Commercial 2H-WSe₂ was peeled into thick flakes with adhesive tape, loaded into a quartz capillary and studied by synchrotron powder diffraction at a wavelength of 0.700 Å. Rietveld refinement gave the cell at each temperature. The work is "Temperature Dependent Structural Evolution of WSe2: A Synchrotron X-ray Diffraction Study" (Condensed Matter, 2020); its values at 300 K are these.

| quantity, as the paper describes it | measured | unit | conditions | method | source |
| --- | --- | --- | --- | --- | --- |
| a: in-plane a | 3.287 | Å | 300 K | synchrotron XRD, Rietveld refinement | this paper |
| c: out-of-plane c | 12.983 | Å | 300 K | synchrotron XRD, Rietveld refinement | this paper |

PBE puts c at 14.916 Å, 1.933 Å too long, yet misses a by only 0.036 Å. Whatever is wrong acts almost entirely between the layers.

The other levels, all run with VASP 6.6.1, were chosen to isolate that cause. LDA usually binds too tightly, and PBEsol is tuned to the lattice constants of dense solids. r2SCAN should catch some attraction at middle range, but not the long-range part. D3(BJ) adds pairwise dispersion to PBE at almost no expected cost; rVV10 and rev-vdW-DF2 compute it from the density, for which more time is expected.

| quantity | level | computed | measured | computed − measured |
| --- | --- | --- | --- | --- |
| lattice constant a (Å) | PBE, coarse k mesh, 300 eV | 3.315 | 3.287 | +0.028 (+0.9 %) |
|  | LDA | 3.255 |  | −0.032 (−1.0 %) |
|  | PBE | 3.323 |  | +0.036 (+1.1 %) |
|  | PBE+D3(BJ) | 3.281 |  | −0.006 (−0.2 %) |
|  | PBEsol | 3.274 |  | −0.013 (−0.4 %) |
|  | r2SCAN | 3.318 |  | +0.031 (+0.9 %) |
|  | r2SCAN+rVV10 | 3.306 |  | +0.019 (+0.6 %) |
|  | rev-vdW-DF2 | 3.303 |  | +0.016 (+0.5 %) |
| lattice constant c (Å) | PBE, coarse k mesh, 300 eV | 14.649 | 12.983 | +1.666 (+12.8 %) |
|  | LDA | 12.822 |  | −0.161 (−1.2 %) |
|  | PBE | 14.916 |  | +1.933 (+14.9 %) |
|  | PBE+D3(BJ) | 12.792 |  | −0.191 (−1.5 %) |
|  | PBEsol | 13.220 |  | +0.237 (+1.8 %) |
|  | r2SCAN | 13.751 |  | +0.768 (+5.9 %) |
|  | r2SCAN+rVV10 | 13.173 |  | +0.190 (+1.5 %) |
|  | rev-vdW-DF2 | 13.098 |  | +0.115 (+0.9 %) |

The rev-vdW-DF2 run shows how such a cell is found. `ISIF = 3` frees cell and atoms together, and `GGA = MK`, `LUSE_VDW` and the parameters beside them define the functional. The run restarts from an already relaxed cell, so that the plane-wave basis fits the final volume. The constants are read from the direct lattice vectors; c moved by only 0.004 Å in this last pass.

Input file:

```
=== INCAR ===
SYSTEM = WSe2
PREC = Accurate ; ENCUT = 600
EDIFF = 1E-7 ; ISMEAR = 0
SIGMA = 0.03 ; LREAL = .False.
LASPH = .True. ; NELM = 80
ALGO = Normal ; ISIF = 3
LWAVE = .False. ; LCHARG = .False.
GGA = MK ; LUSE_VDW = .True.
AGGAC = 0.0 ; PARAM1 = 0.1234
PARAM2 = 0.711357 ; ZAB_VDW = -1.8867
IBRION = 2 ; NSW = 90
EDIFFG = -0.005 ; KPAR = 2
=== KPOINTS ===
regular mesh
0
Gamma
  9 9 2
  0 0 0
=== POSCAR ===
WSe2
1.0
    3.3034692218      0.0000000000      0.0000000000
   -1.6517346109      2.8608882668     -0.0000000000
    0.0000000000     -0.0000000000     13.0945724670
  W               Se
     2     4
Direct
     0.3333333332999970    0.6666666667000030    0.2500000000000000
     0.6666666667000030    0.3333333332999970    0.7500000000000000
     0.3333333332999970    0.6666666667000030    0.6211964794556332
     0.6666666667000030    0.3333333332999970    0.1211964794556332
     0.3333333332999970    0.6666666667000030    0.8788035205443668
     0.6666666667000030    0.3333333332999970    0.3788035205443669
=== PAW datasets ===
W_sv Se (PBE set)
[the cell comes from an earlier relaxation]
```

Run as:

```
mpirun -np 2 vasp_std > vasp.out
```

Output ([...] marks what is left out):

```
--- OSZICAR ---
   1 F= -.32450123E+02 E0= -.32450123E+02  d E =-.324501E+02
   2 F= -.32450131E+02 E0= -.32450131E+02  d E =-.758212E-05
   3 F= -.32450133E+02 E0= -.32450133E+02  d E =-.966322E-05
--- OUTCAR ---
The static configuration has the point symmetry D_3d.
 Subroutine INISYM returns: Found 24 space group operations
 Found     24 irreducible k-points:
[...]
  in kB       -0.2947115     -0.2947115     -0.0886782      0.0000000      0.0000000      0.0000000
  external PRESSURE =      -0.2260338 kB  Pullay stress =       0.0000000 kB
[...]
 VOLUME and BASIS-vectors are now :
  energy-cutoff  :      600.00
  volume of cell :      123.76
      direct lattice vectors                 reciprocal lattice vectors
     3.303137092  0.000000000 -0.000000000     0.302742506  0.174788467  0.000000000
    -1.651568546  2.860600634  0.000000000     0.000000000  0.349576934  0.000000000
     0.000000000  0.000000000 13.098188786     0.000000000  0.000000000  0.076346434
[...]
 POSITION                                       TOTAL-FORCE (eV/Angst)
     -0.00000      1.90707      3.27455         0.000000     -0.000000     -0.000000
      1.65157      0.95353      9.82364         0.000000      0.000000     -0.000000
     -0.00000      1.90707      8.13642        -0.000000      0.000000      0.003617
      1.65157      0.95353      1.58733        -0.000000     -0.000000      0.003617
     -0.00000      1.90707     11.51086         0.000000      0.000000     -0.003617
      1.65157      0.95353      4.96177        -0.000000     -0.000000     -0.003617
[...]
  FREE ENERGIE OF THE ION-ELECTRON SYSTEM (eV)
  free  energy   TOTEN  =       -32.4501328533 eV
  energy  without entropy=      -32.4501328533  energy(sigma->0) =      -32.45013285
[...]
 reached required accuracy - stopping structural energy minimisation
[...]
```

Time: 9.6 min of wall time (18 min of CPU time) on 2 MPI ranks of Intel Xeon Platinum 8375C at 2.90GHz (Ice Lake), shared host; peak memory 0.74 GiB.

Poor numerical settings are the first suspect for the PBE miss. The next run repeats PBE with a 5×5×1 mesh instead of 9×9×2, a cutoff of 300 eV instead of 600 eV, and the W dataset instead of W_sv.

Input file:

```
=== INCAR ===
SYSTEM = WSe2
  PREC = Accurate
  ENCUT = 300
  EDIFF = 1E-7
  ISMEAR = 0
  SIGMA = 0.03
  LREAL = .False.
  LASPH = .True.
  NELM = 80
  ALGO = Normal
  ISIF = 3
  LWAVE = .False.
  LCHARG = .False.
  GGA = PE
  IBRION = 2
  NSW = 90
  EDIFFG = -0.005
  KPAR = 2
=== KPOINTS ===
Automatic mesh
0
Gamma
  5 5 1
  0 0 0
=== POSCAR ===
WSe2
1.0
    3.3150469430      0.0000000000      0.0000000000
   -1.6575234715      2.8709148674     -0.0000000000
   -0.0000000000     -0.0000000000     14.6465593944
  W               Se
     2     4
Direct
     0.3333333332999970    0.6666666667000030    0.2500000000000000
     0.6666666667000030    0.3333333332999970    0.7500000000000000
     0.3333333332999970    0.6666666667000030    0.6355330054209933
     0.6666666667000030    0.3333333332999970    0.1355330054209933
     0.3333333332999970    0.6666666667000030    0.8644669945790067
     0.6666666667000030    0.3333333332999970    0.3644669945790068
=== PAW datasets ===
W Se (PBE set)
[the cell comes from an earlier relaxation]
```

Run as:

```
mpirun -np 2 vasp_std > vasp.out
```

What it prints ([...] marks what is left out):

```
--- OSZICAR ---
   1 F= -.43329515E+02 E0= -.43329515E+02  d E =-.433295E+02
   2 F= -.43329513E+02 E0= -.43329513E+02  d E =0.238628E-05
   3 F= -.43329519E+02 E0= -.43329519E+02  d E =-.456241E-05
--- OUTCAR ---
The static configuration has the point symmetry D_3d.
 Subroutine INISYM returns: Found 24 space group operations
 Found      5 irreducible k-points:
   k-points           NKPTS =      5   k-points in BZ     NKDIM =      5   number of bands    NBANDS=     22
[...]
  in kB       -0.1758988     -0.1758988      0.1457740      0.0000000     -0.0000000     -0.0000000
  external PRESSURE =      -0.0686746 kB  Pullay stress =       0.0000000 kB
[...]
 VOLUME and BASIS-vectors are now :
  energy-cutoff  :      300.00
  volume of cell :      139.42
      direct lattice vectors                 reciprocal lattice vectors
     3.315035327  0.000000000  0.000000000     0.301655911  0.174161121 -0.000000000
    -1.657517664  2.870904808 -0.000000000    -0.000000000  0.348322242  0.000000000
     0.000000000  0.000000000 14.649155611    -0.000000000  0.000000000  0.068263320
[...]
 POSITION                                       TOTAL-FORCE (eV/Angst)
     -0.00000      1.91394      3.66229         0.000000      0.000000      0.000000
      1.65752      0.95697     10.98687        -0.000000     -0.000000      0.000000
     -0.00000      1.91394      9.30998         0.000000     -0.000000      0.003683
      1.65752      0.95697      1.98540        -0.000000      0.000000      0.003683
     -0.00000      1.91394     12.66375         0.000000     -0.000000     -0.003683
      1.65752      0.95697      5.33917        -0.000000      0.000000     -0.003683
[...]
  FREE ENERGIE OF THE ION-ELECTRON SYSTEM (eV)
  free  energy   TOTEN  =       -43.3295194866 eV
  energy  without entropy=      -43.3295194866  energy(sigma->0) =      -43.32951949
[...]
 reached required accuracy - stopping structural energy minimisation
[...]
```

Time: 19 s of wall time (34 s of CPU time) on 2 MPI ranks of Intel Xeon Platinum 8488C (Sapphire Rapids), shared host; peak memory 0.16 GiB.

Its c is 14.649 Å, which is 0.267 Å closer to experiment than the careful run. That is no merit: the better settings move away from the measurement, and the three changes can't be separated here. The stress left along c (third number after `in kB`) is positive, so this cell would lengthen further if relaxed more tightly. Settings and the tightness of the relaxation together therefore matter at the level of tenths of an ångström when the layers are held this weakly, but they don't cause the miss.

The model comes next. The nuclei are static, whereas the sample was at 300 K. The paper's linear expansion coefficients, 5.132 × 10⁻⁶/K for a and 8.105 × 10⁻⁶/K for c, imply roughly 0.15 % and 0.24 % between 0 and 300 K. Its fitted volume near 0 K, 120.79 Å³, agrees with that, lying about 0.6 % below the 300 K cell. With zero-point motion, a static cell should be perhaps 0.2–0.3 % shorter in a and 0.3–0.6 % shorter in c than the measured one. This makes the PBE error slightly larger. Spin-orbit coupling is also absent, but theory gives no reason to expect it to change the layer spacing by more than a small fraction of this miss.

Nor can the experiment be at fault by 15 %. The flakes lay in preferred orientations, which had to be included in the refinement, but this distorts intensities, and so atomic positions, far more than the line positions that fix a and c. The paper's text states no numerical uncertainty for a or c, only error bars in a figure, but it finds its cell in good agreement with the literature, and the deposited structure used as a starting point has c = 12.97 Å.

What remains is the functional, and here the numbers are direct. Adding D3(BJ) to PBE at the same mesh and cutoff shortens c by 2.124 Å. The gap between the outer selenium planes of neighbouring layers closes from 4.098 to 3.024 Å, while the Se–Se distance through a layer barely changes, from 3.36 to 3.372 Å. Adding rVV10 to r2SCAN likewise cuts the error in c from 5.9 to 1.5 %. PBE's final cell also lies far from the deposited one, which may be why it took more work: its first relaxation took 49 ionic steps and 42 CPU minutes, against 13 steps and 14 minutes for PBEsol on the same processor type.

LDA and PBEsol come within 2 % in c without any dispersion term. For LDA this is the familiar overbinding standing in for the missing attraction, and it shortens a by 1.0 % as well. PBEsol's volume is only 1 % too large because a is too short and c too long. r2SCAN's a is almost as long as PBE's. Missing dispersion explains part of this, since adding rVV10 shortens a from 3.318 to 3.306 Å. For the rest, the frozen cores made with PBE are one conceivable reason, which these runs don't test.

An optB86b-vdW relaxation was planned but did not finish in time. Formation energies, available only where the elements have been run at the same level, play no part here.

The measurement can decide that PBE alone, and to a lesser degree r2SCAN alone, fails to hold these layers at the right distance. It can't choose by c between rev-vdW-DF2 and PBE+D3(BJ). The former looks best at +0.9 %, against −1.5 % for the latter, but the thermal and zero-point allowance raises the first error and lowers the second until they are about equal or their order turns. It also moves r2SCAN+rVV10, which at +1.5 % starts as far off as PBE+D3(BJ), further away, and makes LDA's c the closest of all, though by cancellation of errors. In a, PBE+D3(BJ) is the closer of the two with or without the allowance. Phonon calculations at several volumes with both levels would put their cells at 300 K, where the measured one can judge them.

2 further measured values of the paper are not compared: no like quantity was computed, the conditions lie outside the computed range, the units could not be converted, or the value follows from others.
